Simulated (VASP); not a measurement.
# TlSn (P4/mmm) in VASP: notebook

TlSn is run at these levels: PBEsol; tasks: single point.

Everything below comes from runs of VASP 6.6.1. Logs are shortened: lines on timing, memory, paths and dates and some standing lists are left out, and cuts for length are marked.

### Step 1. The cell of the first run

The structure is tetragonal, space group P4/mmm (No. 123). Conventional cell: a = 3.561 Å, b = 3.561 Å, c = 4.309 Å, α = 90.00°, β = 90.00°, γ = 90.00°. Tl (site symmetry 4/mmm) has 8 Sn at 3.31 Å and 6 Tl at 3.56 to 4.31 Å within 4.4 Å. Sn (site symmetry 4/mmm) has 8 Tl at 3.31 Å and 6 Sn at 3.56 to 4.31 Å within 4.4 Å.

### Step 2. Single point, PBEsol (strain -0.015 along x and y, -0.015 along z)

The input, INCAR:

```
ALGO = Fast
EDIFF = 1E-6
ENCUT = 520
GGA = PS
ISIF = 2
ISMEAR = 0
LASPH = True
LCHARG = True
LELF = True
LREAL = False
LVHAR = True
LWAVE = False
NBANDS = 20
NELM = 60
PREC = Accurate
SIGMA = 0.15
```

The input, KPOINTS:

```
k-points
0
Gamma
  14 14 12
```

The input, POSCAR:

```
TlSn
1.0
    3.5605089174      0.0000000000      0.0000000000
    0.0000000000      3.5605089174      0.0000000000
    0.0000000000      0.0000000000      4.3093750000
Tl Sn
1 1
Direct
    0.0000000000      0.0000000000      0.0000000000
    0.5000000000      0.5000000000      0.5000000000
```

Potentials or basis: VASP PAW PBE potentials, release 64 (Tl_d, Sn_d).

The run is started by

```sh
cat potpaw_PBE.64/Tl_d/POTCAR potpaw_PBE.64/Sn_d/POTCAR > POTCAR
mpirun -np 1 vasp_std > vasp.out
```

OUTCAR:

```text
EDIFF = 1E-6
   ENCUT = 520
   GGA = PS
   ISIF = 2
   ISMEAR = 0
   LASPH = True
   LREAL = False
   NELM = 60
   PREC = Accurate

 ion  position               nearest neighbor table
   1  0.000  0.000  0.000-   2 3.31   2 3.31   2 3.31   2 3.31   2 3.31   2 3.31   2 3.31   2 3.31

   2  0.500  0.500  0.500-   1 3.31   1 3.31   1 3.31   1 3.31   1 3.31   1 3.31   1 3.31   1 3.31

  LATTYP: Found a simple tetragonal cell.
 ALAT       =     3.5605089174
 C/A-ratio  =     1.2103255742

  Lattice vectors:

 A1 = (   3.5605089174,   0.0000000000,   0.0000000000)
 A2 = (   0.0000000000,   3.5605089174,   0.0000000000)
 A3 = (   0.0000000000,   0.0000000000,   4.3093750000)

Analysis of symmetry for initial positions (statically):
=====================================================================
 Subroutine PRICEL returns:
 Original cell was already a primitive cell.

 Routine SETGRP: Setting up the symmetry group for a
 simple tetragonal supercell.

 Subroutine GETGRP returns: Found 16 space group operations
 (whereof 16 operations were pure point group operations)
 out of a pool of 16 trial point group operations.

The static configuration has the point symmetry D_4h.

Analysis of symmetry for dynamics (positions and initial velocities):
=====================================================================
 Subroutine PRICEL returns:
 Original cell was already a primitive cell.

 Routine SETGRP: Setting up the symmetry group for a
 simple tetragonal supercell.

 Subroutine GETGRP returns: Found 16 space group operations
 (whereof 16 operations were pure point group operations)
 out of a pool of 16 trial point group operations.

The dynamic configuration has the point symmetry D_4h.

 Subroutine INISYM returns: Found 16 space group operations
 (whereof 16 operations are pure point group operations),
 and found     1 'primitive' translations

----------------------------------------------------------------------------------------

                                     Primitive cell

  volume of cell :      54.6309

  direct lattice vectors                    reciprocal lattice vectors
     3.560508917  0.000000000  0.000000000     0.280858726  0.000000000  0.000000000
     0.000000000  3.560508917  0.000000000     0.000000000  0.280858726  0.000000000
     0.000000000  0.000000000  4.309375000     0.000000000  0.000000000  0.232052212

  length of vectors
     3.560508917  3.560508917  4.309375000     0.280858726  0.280858726  0.232052212

  position of ions in fractional coordinates (direct lattice)
[... 72 lines left out ...]
   ICHARG =      2    charge: 1-file 2-atom 10-const
   ISPIN  =      1    spin polarized calculation?
   LNONCOLLINEAR =      F non collinear calculations
   LSORBIT =      F    spin-orbit coupling
   LASPH  =      T    aspherical Exc in radial PAW
   ENCUT  =  520.0 eV  38.22 Ry    6.18 a.u.   6.62  6.62  8.01*2*pi/ulx,y,z
   NELM   =     60;   NELMIN=  2; NELMDL= -5     # of ELM steps
   EDIFF  = 0.1E-05   stopping-criterion for ELM
   LREAL  =      F    real-space projection
[... 7 lines left out ...]
   TEBEG  =    0.0;   TEEND  =   0.0 temperature during run
   PSTRESS=    0.0 pullay stress
   NELECT =      27.0000    total number of electrons
   NUPDOWN=      -1.0000    fix difference up-down
   EMIN   =  10.00;   EMAX   =-10.00  energy-range for DOS
   EFERMI =   0.00;   METHOD = LEGACY
   ISMEAR =     0;   SIGMA  =   0.15  broadening in eV -4-tet -1-fermi 0-gaus
   EFERMI_NEDOS =   21; number of points for ismear=-14 and -15
   IALGO  =     68    algorithm
   IMIX   =      4    mixing-type and parameters
     AMIX     =   0.40;   BMIX     =  1.00
     AMIX_MAG =   1.60;   BMIX_MAG =  1.00
  volume/ion in A,a.u.               =      27.32       184.33
  Fermi-wavevector in a.u.,A,eV,Ry     =   1.294345  2.445957 22.794223  1.675328
  Thomas-Fermi vector in A             =   2.425933
   LORBIT       =      0    0 simple, 1 ext, 2 COOP (PROOUT), +10 PAW based schemes
   GGA     = PS    functional components
   LHFCALC =     F    Hartree Fock is set to
   AEXX    =    0.0000 exact exchange contribution
   IVDW    =     0    specifies the selected vdW correction
   LEPSILON=     F    determine dielectric tensor
   LRPA    =     F    only Hartree local field effects (RPA)
 non-spin polarized calculation
 RMM-DIIS sequential band-by-band and
 Gauss-broadening in eV      SIGMA  =   0.15
  energy-cutoff  :      520.00
  volume of cell :       54.63
 maximum number of plane-waves:      1505
 NGX is ok and might be reduce to    28
   NGX = 13   NGY = 13   NGZ = 17

 number of electron      27.0000013 magnetization

 Free energy of the ion-electron system (eV)
  ---------------------------------------------------
  ext. energy  EPLUGINS =         0.00000000
  ---------------------------------------------------
  free energy    TOTEN  =        -6.80467296 eV

  energy without entropy =       -6.79469988  energy(sigma->0) =       -6.79968642

 E-fermi :   7.3804     XC(G=0): -10.5412

 val. band max:        7.3793480583   @ k =   0.2857   0.2857   0.0833
 cond. band min:       7.3908289792   @ k =   0.5000   0.2143   0.0833
 fundamental gap:      0.0114809209
 Fermi energy:         7.3803780017

 k-point     1 :       0.0000    0.0000    0.0000
  band No.  band energies     occupation
      1     -14.0996      2.00000
      2     -14.0624      2.00000
      3     -14.0258      2.00000
      4     -14.0258      2.00000
      5     -14.0102      2.00000
      6      -4.2597      2.00000
[... 541 lines left out ...]
     19      16.4161      0.00000
     20      16.9629      0.00000

 [... further k-points ...]

------------------------ aborting loop because EDIFF is reached ----------------------------------------

  FORCE on cell =-STRESS in cart. coord.  units (eV):
  Direction    XX          YY          ZZ          XY          YZ          ZX
  --------------------------------------------------------------------------------------
  -------------------------------------------------------------------------------------
  Total       -0.0532414     -0.0532414      0.2523308      0.0000000     -0.0000000     -0.0000000
  in kB       -1.5614277     -1.5614277      7.4001833      0.0000000     -0.0000000     -0.0000000
  external PRESSURE =       1.4257760 kB  Pullay stress =       0.0000000 kB

 VOLUME and BASIS-vectors are now :
 -----------------------------------------------------------------------------
  energy-cutoff  :      520.00
  volume of cell :       54.63
      direct lattice vectors                 reciprocal lattice vectors
     3.560508917  0.000000000  0.000000000     0.280858726  0.000000000  0.000000000
     0.000000000  3.560508917  0.000000000     0.000000000  0.280858726  0.000000000
     0.000000000  0.000000000  4.309375000     0.000000000  0.000000000  0.232052212

 POSITION                                       TOTAL-FORCE (eV/Angst)
 -----------------------------------------------------------------------------------
      0.00000      0.00000      0.00000         0.000000      0.000000      0.000000
      1.78025      1.78025      2.15469         0.000000      0.000000      0.000000
 -----------------------------------------------------------------------------------
    total drift:                                0.000000      0.000000      0.000000

  FREE ENERGIE OF THE ION-ELECTRON SYSTEM (eV)
  ---------------------------------------------------
  free  energy   TOTEN  =        -6.8046729560 eV

  energy  without entropy=       -6.7946998773  energy(sigma->0) =       -6.79968642
```

stdout:

```text
POSCAR found type information on POSCAR TlSn
 POSCAR found :  2 types and       2 ions
 scaLAPACK will be used
 -----------------------------------------------------------------------------
|                                                                             |
|                                                                             |
|     You enforced a specific xc type in the INCAR file but a different       |
|     I HOPE YOU KNOW WHAT YOU ARE DOING!                                     |
|                                                                             |
 -----------------------------------------------------------------------------

 LDA part: xc-table for (Slater+PW92), standard interpolation
 POSCAR, INCAR and KPOINTS ok, starting setup
 FFT: planning ... GRIDC
 FFT: planning ... GRID_SOFT
 FFT: planning ... GRID
 WAVECAR not read
 entering main loop
WARNING in EDDRMM: call to ZHEGV failed, returncode =   8  4     20
WARNING in EDDRMM: call to ZHEGV failed, returncode =   8  4     20
WARNING in EDDRMM: call to ZHEGV failed, returncode =   8  4     19
WARNING in EDDRMM: call to ZHEGV failed, returncode =   8  4     19
```

Wall time 1.9 min (1 thread of AMD EPYC 9R45 (Zen 5), shared host); peak memory 0.35 GiB.

What came out:

```
Free energy            : -6.8047 eV
Pressure               : 0.1 GPa
Band gap on the k mesh : zero (an odd number of electrons rules out a gap without spin polarisation)
```

Stress tensor (GPa, compression positive):
```
-0.16  0.00  0.00
 0.00 -0.16  0.00
 0.00  0.00  0.74
```

Caveat: the cell differs from its parent crystal (strain -0.015 along x and y, -0.015 along z); the PAW data sets were made with another functional, which shifts forces and pressure a little; spin-orbit coupling is left out, which moves the levels of the heavy elements.

### Step 3. Single point, PBEsol (strain +0.030 along x and y, -0.015 along z)

The input, INCAR:

```
PREC = Accurate ; ENCUT = 520
EDIFF = 1E-7 ; ISMEAR = 0
SIGMA = 0.15 ; LREAL = False
LASPH = True ; NELM = 100
ALGO = Fast ; ISIF = 2
LWAVE = False ; LCHARG = False
GGA = PS ; NBANDS = 20
```

The input, KPOINTS:

```
regular mesh
0
Gamma
  14 14 12
```

The input, POSCAR:

```
TlSn
1.0
    3.7231717614      0.0000000000      0.0000000000
    0.0000000000      3.7231717614      0.0000000000
    0.0000000000      0.0000000000      4.3093750000
Tl Sn
1 1
Direct
    0.0000000000      0.0000000000      0.0000000000
    0.5000000000      0.5000000000      0.5000000000
```

Potentials or basis: VASP PAW PBE potentials, release 64 (Tl_d, Sn_d).

The run is started by

```sh
cat potpaw_PBE.64/Tl_d/POTCAR potpaw_PBE.64/Sn_d/POTCAR > POTCAR
mpirun -np 1 vasp_std > vasp.out
```

It took 86 s on 1 thread of Intel Xeon 6975P-C (Granite Rapids), shared host; peak memory 0.4 GiB.

It converged, with:

```yaml
Free_energy: -6.7426 eV
Pressure: -3.2 GPa
Band_gap_on_the_k_mesh: zero (an odd number of electrons rules out a gap without spin polarisation)
```

Stress tensor (GPa, compression positive):
```
-3.50  0.00  0.00
 0.00 -3.50  0.00
 0.00  0.00 -2.60
```

Levels at points of the mesh, in eV from the Fermi level:
```
           k point  band 11  band 12  band 13  band 14  band 15  band 16  band 17  band 18
(0.00, 0.00, 0.00)   -10.10    -2.80    -1.08     1.32     1.32     4.94     5.72     8.44
(0.50, 0.00, 0.00)    -7.51    -6.93     1.45     1.74     2.08     2.79     3.75     5.34
(0.50, 0.50, 0.00)    -5.44    -4.77    -3.03    -3.03     2.50     4.63     4.70     4.70
(0.00, 0.00, 0.50)    -8.21    -7.66     3.17     3.17     3.17     3.92     4.66     4.66
(0.50, 0.00, 0.50)    -6.14    -5.56    -3.52    -3.32     3.99     6.43     6.77     6.96
(0.50, 0.50, 0.50)    -5.17    -4.09    -0.86    -0.86    -0.05    -0.05     0.02     0.49
```

Caveat: the cell differs from its parent crystal (strain +0.030 along x and y, -0.015 along z); the cell stands under tension; the PAW data sets were made with another functional, which shifts forces and pressure a little; spin-orbit coupling is left out, which moves the levels of the heavy elements.

### Step 4. Single point, PBEsol (strain +0.015 along x and y, +0.015 along z)

The input, INCAR:

```
SYSTEM = TlSn
PREC = Accurate ; ENCUT = 520
EDIFF = 1E-7 ; ISMEAR = 0
SIGMA = 0.15 ; LREAL = .False.
LASPH = .True. ; NELM = 80
ALGO = Fast ; ISIF = 2
LWAVE = .False. ; LCHARG = .False.
GGA = PS ; NBANDS = 20
```

The input, KPOINTS:

```
Automatic mesh
0
Gamma
  14 14 12
  0 0 0
```

The input, POSCAR:

```
TlSn
1.0
    3.6689508134      0.0000000000      0.0000000000
    0.0000000000      3.6689508134      0.0000000000
    0.0000000000      0.0000000000      4.4406250000
Tl Sn
1 1
Direct
    0.0000000000      0.0000000000      0.0000000000
    0.5000000000      0.5000000000      0.5000000000
```

The run is started by

```sh
cat potpaw_PBE.64/Tl_d/POTCAR potpaw_PBE.64/Sn_d/POTCAR > POTCAR
mpirun -np 1 vasp_std > vasp.out
```

It took 1.9 min on 1 thread of Intel Xeon 6975P-C (Granite Rapids), shared host; peak memory 0.4 GiB.

It converged, with:

```
Free energy            : -6.7523 eV
Pressure               : -3.2 GPa
Band gap on the k mesh : zero (an odd number of electrons rules out a gap without spin polarisation)
```

Stress tensor (GPa, compression positive):
```
-3.53  0.00  0.00
 0.00 -3.53  0.00
 0.00  0.00 -2.66
```

Levels at points of the mesh, in eV from the Fermi level:
| k point | band 11 | band 12 | band 13 | band 14 | band 15 | band 16 | band 17 | band 18 |
| --- | --- | --- | --- | --- | --- | --- | --- | --- |
| (0.00, 0.00, 0.00) | -10.11 | -3.09 | -1.46 | 1.61 | 1.61 | 5.10 | 5.95 | 8.39 |
| (0.50, 0.00, 0.00) | -7.44 | -6.85 | 1.09 | 1.49 | 1.72 | 2.46 | 4.06 | 5.73 |
| (0.50, 0.50, 0.00) | -5.31 | -4.60 | -2.94 | -2.94 | 2.32 | 4.30 | 4.30 | 4.40 |
| (0.00, 0.00, 0.50) | -8.34 | -7.79 | 3.32 | 3.32 | 3.33 | 4.16 | 4.84 | 4.84 |
| (0.50, 0.00, 0.50) | -6.20 | -5.60 | -3.57 | -3.32 | 4.24 | 6.70 | 6.85 | 7.14 |
| (0.50, 0.50, 0.50) | -5.10 | -4.02 | -0.93 | -0.93 | -0.07 | -0.07 | 0.19 | 0.61 |

Caveat: the cell differs from its parent crystal (strain +0.015 along x and y, +0.015 along z); the cell stands under tension; the PAW data sets were made with another functional, which shifts forces and pressure a little; spin-orbit coupling is left out, which moves the levels of the heavy elements.

### Step 5. The runs side by side

| cell | further INCAR settings | gap on the mesh (eV) | pressure (GPa) |
| --- | --- | --- | --- |
| a = 3.561, b = 3.561, c = 4.309 Å, 2 atoms | ALGO = Fast; EDIFF = 1e-06; NBANDS = 20 | none | 0.1 |
| a = 3.723, b = 3.723, c = 4.309 Å, 2 atoms | ALGO = Fast; EDIFF = 1e-07; NBANDS = 20 | none | -3.2 |
| a = 3.669, b = 3.669, c = 4.441 Å, 2 atoms | ALGO = Fast; EDIFF = 1e-07; NBANDS = 20 | none | -3.2 |

Alike in all rows: task single point; level PBEsol; potentials or basis VASP PAW PBE potentials, release 64 (Tl_d, Sn_d); no spin polarisation; k mesh 14 × 14 × 12; cutoff (eV) 520; smearing gaussian 0.15 eV.

Caveats: the PAW data sets were made with another functional, which shifts forces and pressure a little; spin-orbit coupling is left out, which moves the levels of the heavy elements; the cell stands under tension (at least some runs).

Total energies depend on the potentials used, so only differences within one code and one set of settings carry meaning.
